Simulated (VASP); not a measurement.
# SrCd in VASP: notebook

Runs on SrCd. Level: PBEsol. Tasks: single point.

All numbers are computed with VASP 6.6.1; they aren't measurements. Logs are shortened: lines on timing, memory, paths and dates and some standing lists are left out, and cuts for length are marked.

### 1 The cell of the first run

The structure is cubic, space group Pm-3m (No. 221). Conventional cell: a = 4.003 Å, b = 4.003 Å, c = 4.003 Å, α = 90.00°, β = 90.00°, γ = 90.00°. Within 4.6 Å of Sr (site symmetry m-3m) lie 8 Cd at 3.47 Å and 6 Sr at 4.00 Å. Cd (site symmetry m-3m) has 8 Sr at 3.47 Å and 6 Cd at 4.00 Å within 4.6 Å.

### 2 Single point, PBEsol

Contents of INCAR:

```
SYSTEM = SrCd
PREC = Accurate
ENCUT = 520
EDIFF = 1E-6
ISMEAR = -1
SIGMA = 0.1
LREAL = .FALSE.
LASPH = .TRUE.
NELM = 80
ALGO = Normal
ISIF = 2
LWAVE = .FALSE.
LCHARG = .FALSE.
GGA = PS
NBANDS = 18
```

Contents of KPOINTS:

```
regular mesh
0
G
  9 9 9
  0 0 0
```

Contents of POSCAR:

```
SrCd
1.0
    4.0030000000      0.0000000000      0.0000000000
    0.0000000000      4.0030000000      0.0000000000
    0.0000000000      0.0000000000      4.0030000000
Sr Cd
1 1
Direct
    0.5000000000      0.5000000000      0.5000000000
    0.0000000000      0.0000000000      0.0000000000
```

Potentials or basis: VASP PAW PBE potentials, release 64 (Sr_sv, Cd).

Run with:

```bash
> cat potpaw_PBE.64/Sr_sv/POTCAR potpaw_PBE.64/Cd/POTCAR > POTCAR
> mpirun -np 1 vasp_std > vasp.out
```

OUTCAR:

```text
SYSTEM = SrCd
   PREC = Accurate
   ENCUT = 520
   EDIFF = 1E-6
   ISMEAR = -1
   LREAL = .FALSE.
   LASPH = .TRUE.
   NELM = 80
   ISIF = 2
   GGA = PS

 ion  position               nearest neighbor table
   1  0.500  0.500  0.500-   2 3.47   2 3.47   2 3.47   2 3.47   2 3.47   2 3.47   2 3.47   2 3.47

   2  0.000  0.000  0.000-   1 3.47   1 3.47   1 3.47   1 3.47   1 3.47   1 3.47   1 3.47   1 3.47

  LATTYP: Found a simple cubic cell.
 ALAT       =     4.0030000000

  Lattice vectors:

 A1 = (   4.0030000000,   0.0000000000,   0.0000000000)
 A2 = (   0.0000000000,   4.0030000000,   0.0000000000)
 A3 = (   0.0000000000,   0.0000000000,   4.0030000000)

Analysis of symmetry for initial positions (statically):
=====================================================================
 Subroutine PRICEL returns:
 Original cell was already a primitive cell.

 Routine SETGRP: Setting up the symmetry group for a
 simple cubic supercell.

 Subroutine GETGRP returns: Found 48 space group operations
 (whereof 48 operations were pure point group operations)
 out of a pool of 48 trial point group operations.

The static configuration has the point symmetry O_h .

Analysis of symmetry for dynamics (positions and initial velocities):
=====================================================================
 Subroutine PRICEL returns:
 Original cell was already a primitive cell.

 Routine SETGRP: Setting up the symmetry group for a
 simple cubic supercell.

 Subroutine GETGRP returns: Found 48 space group operations
 (whereof 48 operations were pure point group operations)
 out of a pool of 48 trial point group operations.

The dynamic configuration has the point symmetry O_h .

 Subroutine INISYM returns: Found 48 space group operations
 (whereof 48 operations are pure point group operations),
 and found     1 'primitive' translations

----------------------------------------------------------------------------------------

                                     Primitive cell

  volume of cell :      64.1441

  direct lattice vectors                    reciprocal lattice vectors
     4.003000000  0.000000000  0.000000000     0.249812641  0.000000000  0.000000000
     0.000000000  4.003000000  0.000000000     0.000000000  0.249812641  0.000000000
     0.000000000  0.000000000  4.003000000     0.000000000  0.000000000  0.249812641

  length of vectors
     4.003000000  4.003000000  4.003000000     0.249812641  0.249812641  0.249812641

  position of ions in fractional coordinates (direct lattice)
     0.500000000  0.500000000  0.500000000
     0.000000000  0.000000000  0.000000000

  ion indices of the primitive-cell ions
   primitive index   ion index
                 1           1
                 2           2

----------------------------------------------------------------------------------------

 KPOINTS: regular mesh

Automatic generation of k-mesh.
 Grid dimensions read from file:
 generate k-points for:    9    9    9

 Generating k-lattice:

  Cartesian coordinates                     Fractional coordinates (reciprocal lattice)
     0.027756960  0.000000000  0.000000000     0.111111111  0.000000000  0.000000000
     0.000000000  0.027756960  0.000000000     0.000000000  0.111111111  0.000000000
     0.000000000  0.000000000  0.027756960     0.000000000  0.000000000  0.111111111

  Length of vectors
     0.027756960  0.027756960  0.027756960

  Shift w.r.t. Gamma in fractional coordinates (k-lattice)
     0.000000000  0.000000000  0.000000000

 Subroutine IBZKPT returns following result:
 ===========================================

 Found     35 irreducible k-points:

 Following reciprocal coordinates:
            Coordinates               Weight
  0.000000  0.000000  0.000000      1.000000
  0.111111  0.000000  0.000000      6.000000
  0.222222  0.000000  0.000000      6.000000
  0.333333  0.000000  0.000000      6.000000
  0.444444  0.000000  0.000000      6.000000
  0.111111  0.111111  0.000000     12.000000
[... 16 lines left out ...]
  0.333333  0.333333  0.111111     24.000000
  0.444444  0.333333  0.111111     48.000000
 [... further k-points ...]
   k-points           NKPTS =     35   k-points in BZ     NKDIM =     35   number of bands    NBANDS=     18
   number of dos      NEDOS =    301   number of ions     NIONS =      2
   total plane-waves  NPLWV =  27000
   dimension x,y,z NGX =    30 NGY =   30 NGZ =   30
   dimension x,y,z NGXF=    60 NGYF=   60 NGZF=   60
   ions per type =               1   1
   NGX,Y,Z   is equivalent  to a cutoff of  12.46, 12.46, 12.46 a.u.
   NGXF,Y,Z  is equivalent  to a cutoff of  24.92, 24.92, 24.92 a.u.
 SYSTEM =  SrCd
   PREC   = accura    normal or accurate (medium, high low for compatibility)
   ISTART =      0    job   : 0-new  1-cont  2-samecut
   ICHARG =      2    charge: 1-file 2-atom 10-const
   ISPIN  =      1    spin polarized calculation?
   LNONCOLLINEAR =      F non collinear calculations
   LSORBIT =      F    spin-orbit coupling
   LASPH  =      T    aspherical Exc in radial PAW
   ENCUT  =  520.0 eV  38.22 Ry    6.18 a.u.   7.44  7.44  7.44*2*pi/ulx,y,z
   NELM   =     80;   NELMIN=  2; NELMDL= -5     # of ELM steps
   EDIFF  = 0.1E-05   stopping-criterion for ELM
   LREAL  =      F    real-space projection
   EDIFFG = 0.1E-04   stopping-criterion for IOM
   NSW    =      0    number of steps for IOM
   IBRION =     -1    ionic relax: 0-MD 1-quasi-New 2-CG
   NFREE  =      0    steps in history (QN), initial steepest desc. (CG)
   ISIF   =      2    stress and relaxation
   ISYM   =      2    0-nonsym 1-usesym 2-fastsym
   POTIM  = 0.5000    time-step for ionic-motion
   TEBEG  =    0.0;   TEEND  =   0.0 temperature during run
   PSTRESS=    0.0 pullay stress
   NELECT =      22.0000    total number of electrons
   NUPDOWN=      -1.0000    fix difference up-down
   EMIN   =  10.00;   EMAX   =-10.00  energy-range for DOS
   EFERMI =   0.00;   METHOD = LEGACY
   ISMEAR =    -1;   SIGMA  =   0.10  broadening in eV -4-tet -1-fermi 0-gaus
   EFERMI_NEDOS =   21; number of points for ismear=-14 and -15
   IALGO  =     38    algorithm
   IMIX   =      4    mixing-type and parameters
     AMIX     =   0.40;   BMIX     =  1.00
     AMIX_MAG =   1.60;   BMIX_MAG =  1.00
  volume/ion in A,a.u.               =      32.07       216.43
  Fermi-wavevector in a.u.,A,eV,Ry     =   1.145944  2.165521 17.867009  1.313188
  Thomas-Fermi vector in A             =   2.282631
   LORBIT       =      0    0 simple, 1 ext, 2 COOP (PROOUT), +10 PAW based schemes
   GGA     = PS    functional components
   LHFCALC =     F    Hartree Fock is set to
   AEXX    =    0.0000 exact exchange contribution
   IVDW    =     0    specifies the selected vdW correction
   LEPSILON=     F    determine dielectric tensor
   LRPA    =     F    only Hartree local field effects (RPA)
 non-spin polarized calculation
  energy-cutoff  :      520.00
  volume of cell :       64.14
 maximum number of plane-waves:      1755
 NGX is ok and might be reduce to    30
   NGX = 15   NGY = 15   NGZ = 15

 number of electron      21.9999998 magnetization

 Free energy of the ion-electron system (eV)
  ---------------------------------------------------
  ext. energy  EPLUGINS =         0.00000000
  ---------------------------------------------------
  free energy    TOTEN  =        -3.70349252 eV

  energy without entropy =       -3.65898127  energy(sigma->0) =       -3.68123689

 E-fermi :   2.1666     XC(G=0):  -9.2858

 val. band max:        2.0765520921   @ k =   0.3333   0.3333   0.2222
 cond. band min:       2.1718677486   @ k =   0.4444   0.4444   0.0000
 fundamental gap:      0.0953156565
 Fermi energy:         2.1666423159

 k-point     1 :       0.0000    0.0000    0.0000
  band No.  band energies     occupation
      1     -33.5290      2.00000
      2     -15.4872      2.00000
      3     -15.4872      2.00000
      4     -15.4872      2.00000
      5      -6.4562      2.00000
      6      -6.4562      2.00000
[... 10 lines left out ...]
     17       7.3921      0.00000
     18       7.3921      0.00000

 k-point     2 :       0.1111    0.0000    0.0000
  band No.  band energies     occupation
      1     -33.5276      2.00000
      2     -15.5154      2.00000
      3     -15.4852      2.00000
      4     -15.4852      2.00000
      5      -6.4529      2.00000
      6      -6.4358      2.00000
[... 10 lines left out ...]
     17       7.8843      0.00000
     18       7.8843      0.00000

 k-point     3 :       0.2222    0.0000    0.0000
  band No.  band energies     occupation
      1     -33.5239      2.00000
      2     -15.5859      2.00000
      3     -15.4800      2.00000
      4     -15.4800      2.00000
      5      -6.4446      2.00000
      6      -6.3843      2.00000
[... 10 lines left out ...]
     17       8.7701      0.00000
     18       8.7701      0.00000

 k-point     4 :       0.3333    0.0000    0.0000
  band No.  band energies     occupation
      1     -33.5198      2.00000
      2     -15.6643      2.00000
      3     -15.4741      2.00000
      4     -15.4741      2.00000
      5      -6.4351      2.00000
      6      -6.3286      2.00000
[... 375 lines left out ...]
      4     -15.4859      2.00000
      5      -6.3928      2.00000
      6      -6.3743      2.00000
[... 10 lines left out ...]
     17       8.4805      0.00000
     18       9.4722      0.00000

 k-point    23 :       0.3333    0.3333    0.1111
  band No.  band energies     occupation
      1     -33.5096      2.00000
      2     -15.6388      2.00000
      3     -15.6304      2.00000
      4     -15.4829      2.00000
      5      -6.4056      2.00000
      6      -6.3615      2.00000
[... 10 lines left out ...]
     17       8.1385      0.00000
     18       9.0153      0.00000

 k-point    24 :       0.4444    0.3333    0.1111
  band No.  band energies     occupation
      1     -33.5070      2.00000
      2     -15.6810      2.00000
      3     -15.6270      2.00000
      4     -15.4779      2.00000
      5      -6.4254      2.00000
      6      -6.3628      2.00000
[... 10 lines left out ...]
     17       8.3683      0.00000
     18       8.9248      0.00000

 [... further k-points ...]

------------------------ aborting loop because EDIFF is reached ----------------------------------------

  FORCE on cell =-STRESS in cart. coord.  units (eV):
  Direction    XX          YY          ZZ          XY          YZ          ZX
  --------------------------------------------------------------------------------------
  -------------------------------------------------------------------------------------
  Total       -0.1758564     -0.1758564     -0.1758564      0.0000000     -0.0000000      0.0000000
  in kB       -4.3925015     -4.3925015     -4.3925015      0.0000000     -0.0000000      0.0000000
  external PRESSURE =      -4.3925015 kB  Pullay stress =       0.0000000 kB

 VOLUME and BASIS-vectors are now :
 -----------------------------------------------------------------------------
  energy-cutoff  :      520.00
  volume of cell :       64.14
      direct lattice vectors                 reciprocal lattice vectors
     4.003000000  0.000000000  0.000000000     0.249812641  0.000000000  0.000000000
     0.000000000  4.003000000  0.000000000     0.000000000  0.249812641  0.000000000
     0.000000000  0.000000000  4.003000000     0.000000000  0.000000000  0.249812641

 POSITION                                       TOTAL-FORCE (eV/Angst)
 -----------------------------------------------------------------------------------
      2.00150      2.00150      2.00150         0.000000      0.000000      0.000000
      0.00000      0.00000      0.00000         0.000000      0.000000      0.000000
 -----------------------------------------------------------------------------------
    total drift:                                0.000000      0.000000     -0.000000

  FREE ENERGIE OF THE ION-ELECTRON SYSTEM (eV)
  ---------------------------------------------------
  free  energy   TOTEN  =        -3.7034925213 eV

  energy  without entropy=       -3.6589812677  energy(sigma->0) =       -3.68123689
```

Run time: 55 s. Hardware: 1 thread of AMD EPYC 7R13, shared host; peak memory 0.16 GiB.

Results:

* Free energy: -3.7035 eV
* Pressure: -0.4 GPa
* Band gap on the k mesh: zero (bands 11 and 12 overlap by 2.04 eV)

Caveat: the PAW data sets were made with another functional, which shifts forces and pressure a little.

### 3 Single point, PBEsol

Contents of INCAR:

```
SYSTEM = SrCd
ALGO = Normal ; EDIFF = 1E-7
ENCUT = 520 ; GGA = PS
ISIF = 2 ; ISMEAR = -1
LASPH = .TRUE. ; LCHARG = .FALSE.
LREAL = .FALSE. ; LWAVE = .FALSE.
NBANDS = 18 ; NELM = 100
PREC = Accurate ; SIGMA = 0.1
```

Contents of KPOINTS:

```
k-points
0
G
  9 9 9
  0 0 0
```

Contents of POSCAR:

```
SrCd
1.0
    4.0030000000     -0.0600450000     -0.0600450000
   -0.0600450000      4.0030000000     -0.0600450000
   -0.0600450000     -0.0600450000      4.0030000000
Sr Cd
1 1
Direct
    0.5000000000      0.5000000000      0.5000000000
    0.0000000000      0.0000000000      0.0000000000
```

Potentials or basis: VASP PAW PBE potentials, release 64 (Sr_sv, Cd).

Run with:

```bash
> cat potpaw_PBE.64/Sr_sv/POTCAR potpaw_PBE.64/Cd/POTCAR > POTCAR
> mpirun -np 1 vasp_std > vasp.out
```

OUTCAR:

```text
SYSTEM = SrCd
   EDIFF = 1E-7
   ENCUT = 520
   GGA = PS
   ISIF = 2
   ISMEAR = -1
   LASPH = .TRUE.
   LREAL = .FALSE.
   NELM = 100
   PREC = Accurate

 ion  position               nearest neighbor table
   1  0.500  0.500  0.500-   2 3.36   2 3.36   2 3.50   2 3.50   2 3.50   2 3.50   2 3.50   2 3.50

   2  0.000  0.000  0.000-   1 3.36   1 3.36   1 3.50   1 3.50   1 3.50   1 3.50   1 3.50   1 3.50

  LATTYP: Found a trigonal (rhomboedric) cell.
 ALAT       =     4.0039005737
 COS(alpha) =    -0.0297616073
[... 695 lines left out ...]

  FORCE on cell =-STRESS in cart. coord.  units (eV):
  Direction    XX          YY          ZZ          XY          YZ          ZX
  --------------------------------------------------------------------------------------
  -------------------------------------------------------------------------------------
  Total       -0.1413491     -0.1413491     -0.1413491      0.2893366      0.2893366      0.2893366
  in kB       -3.5329944     -3.5329944     -3.5329944      7.2319166      7.2319166      7.2319166
  external PRESSURE =      -3.5329944 kB  Pullay stress =       0.0000000 kB

 VOLUME and BASIS-vectors are now :
 -----------------------------------------------------------------------------
  energy-cutoff  :      520.00
  volume of cell :       64.10
      direct lattice vectors                 reciprocal lattice vectors
     4.003000000 -0.060045000 -0.060045000     0.249926820  0.003805992  0.003805992
    -0.060045000  4.003000000 -0.060045000     0.003805992  0.249926820  0.003805992
    -0.060045000 -0.060045000  4.003000000     0.003805992  0.003805992  0.249926820

 POSITION                                       TOTAL-FORCE (eV/Angst)
 -----------------------------------------------------------------------------------
      1.94145      1.94145      1.94146         0.000000     -0.000000      0.000000
      0.00000      0.00000      0.00000        -0.000000      0.000000      0.000000
 -----------------------------------------------------------------------------------
    total drift:                               -0.000000      0.000000     -0.000000

  FREE ENERGIE OF THE ION-ELECTRON SYSTEM (eV)
  ---------------------------------------------------
  free  energy   TOTEN  =        -3.6908737758 eV

  energy  without entropy=       -3.6466203259  energy(sigma->0) =       -3.66874705
```

OSZICAR:

```text
N       E                     dE             d eps       ncg     rms          rms(c)
DAV:   1     0.134076769526E+03    0.13408E+03   -0.11278E+04  3100   0.113E+03
DAV:   2     0.280884239430E+01   -0.13127E+03   -0.12768E+03  3308   0.282E+02
DAV:   3    -0.375846700414E+01   -0.65673E+01   -0.65214E+01  5184   0.547E+01
DAV:   4    -0.385816749407E+01   -0.99700E-01   -0.99487E-01  3766   0.479E+00
DAV:   5    -0.385963011703E+01   -0.14626E-02   -0.14624E-02  4270   0.432E-01    0.174E+01
DAV:   6    -0.369865025675E+01    0.16098E+00   -0.55558E-01  3336   0.596E+00    0.920E+00
DAV:   7    -0.369178412846E+01    0.68661E-02   -0.45859E-02  3540   0.158E+00    0.159E+00
DAV:   8    -0.369085900832E+01    0.92512E-03   -0.59669E-03  4316   0.752E-01    0.210E-01
DAV:   9    -0.369085153126E+01    0.74771E-05   -0.47200E-04  4274   0.135E-01    0.327E-02
DAV:  10    -0.369086798895E+01   -0.16458E-04   -0.36313E-05  4818   0.324E-02    0.167E-02
DAV:  11    -0.369087412860E+01   -0.61396E-05   -0.37071E-06  3506   0.140E-02    0.479E-03
DAV:  12    -0.369087389345E+01    0.23515E-06   -0.29155E-07  3620   0.371E-03    0.166E-03
DAV:  13    -0.369087376017E+01    0.13328E-06   -0.33593E-08  1942   0.101E-03    0.167E-03
DAV:  14    -0.369087377583E+01   -0.15662E-07   -0.16670E-08  1812   0.551E-04
   1 F= -.36908738E+01 E0= -.36687471E+01  d E =-.442534E-01
```

stdout:

```text
POSCAR found type information on POSCAR SrCd
 POSCAR found :  2 types and       2 ions
 scaLAPACK will be used
 -----------------------------------------------------------------------------
|                                                                             |
|                                                                             |
|     You enforced a specific xc type in the INCAR file but a different       |
|     I HOPE YOU KNOW WHAT YOU ARE DOING!                                     |
|                                                                             |
 -----------------------------------------------------------------------------

 LDA part: xc-table for (Slater+PW92), standard interpolation
 POSCAR, INCAR and KPOINTS ok, starting setup
 FFT: planning ... GRIDC
 FFT: planning ... GRID_SOFT
 FFT: planning ... GRID
 WAVECAR not read
 entering main loop
```

It took 1.7 min on 1 thread of AMD EPYC 7R13, shared host; peak memory 0.21 GiB.

Results:

- Free energy: -3.6909 eV
- Pressure: -0.4 GPa
- Band gap on the k mesh: zero (bands 11 and 12 overlap by 2.09 eV)

Levels at points of the mesh, in eV from the Fermi level:
```tsv
k point	band 7	band 8	band 9	band 10	band 11	band 12	band 13	band 14	band 15	band 16
(0.00, 0.00, 0.00)	-8.52	-8.46	-8.46	-5.85	1.33	1.33	4.00	4.02	4.02	5.11
```

Caveat: the PAW data sets were made with another functional, which shifts forces and pressure a little.

(Continued in part 2 of 2.)
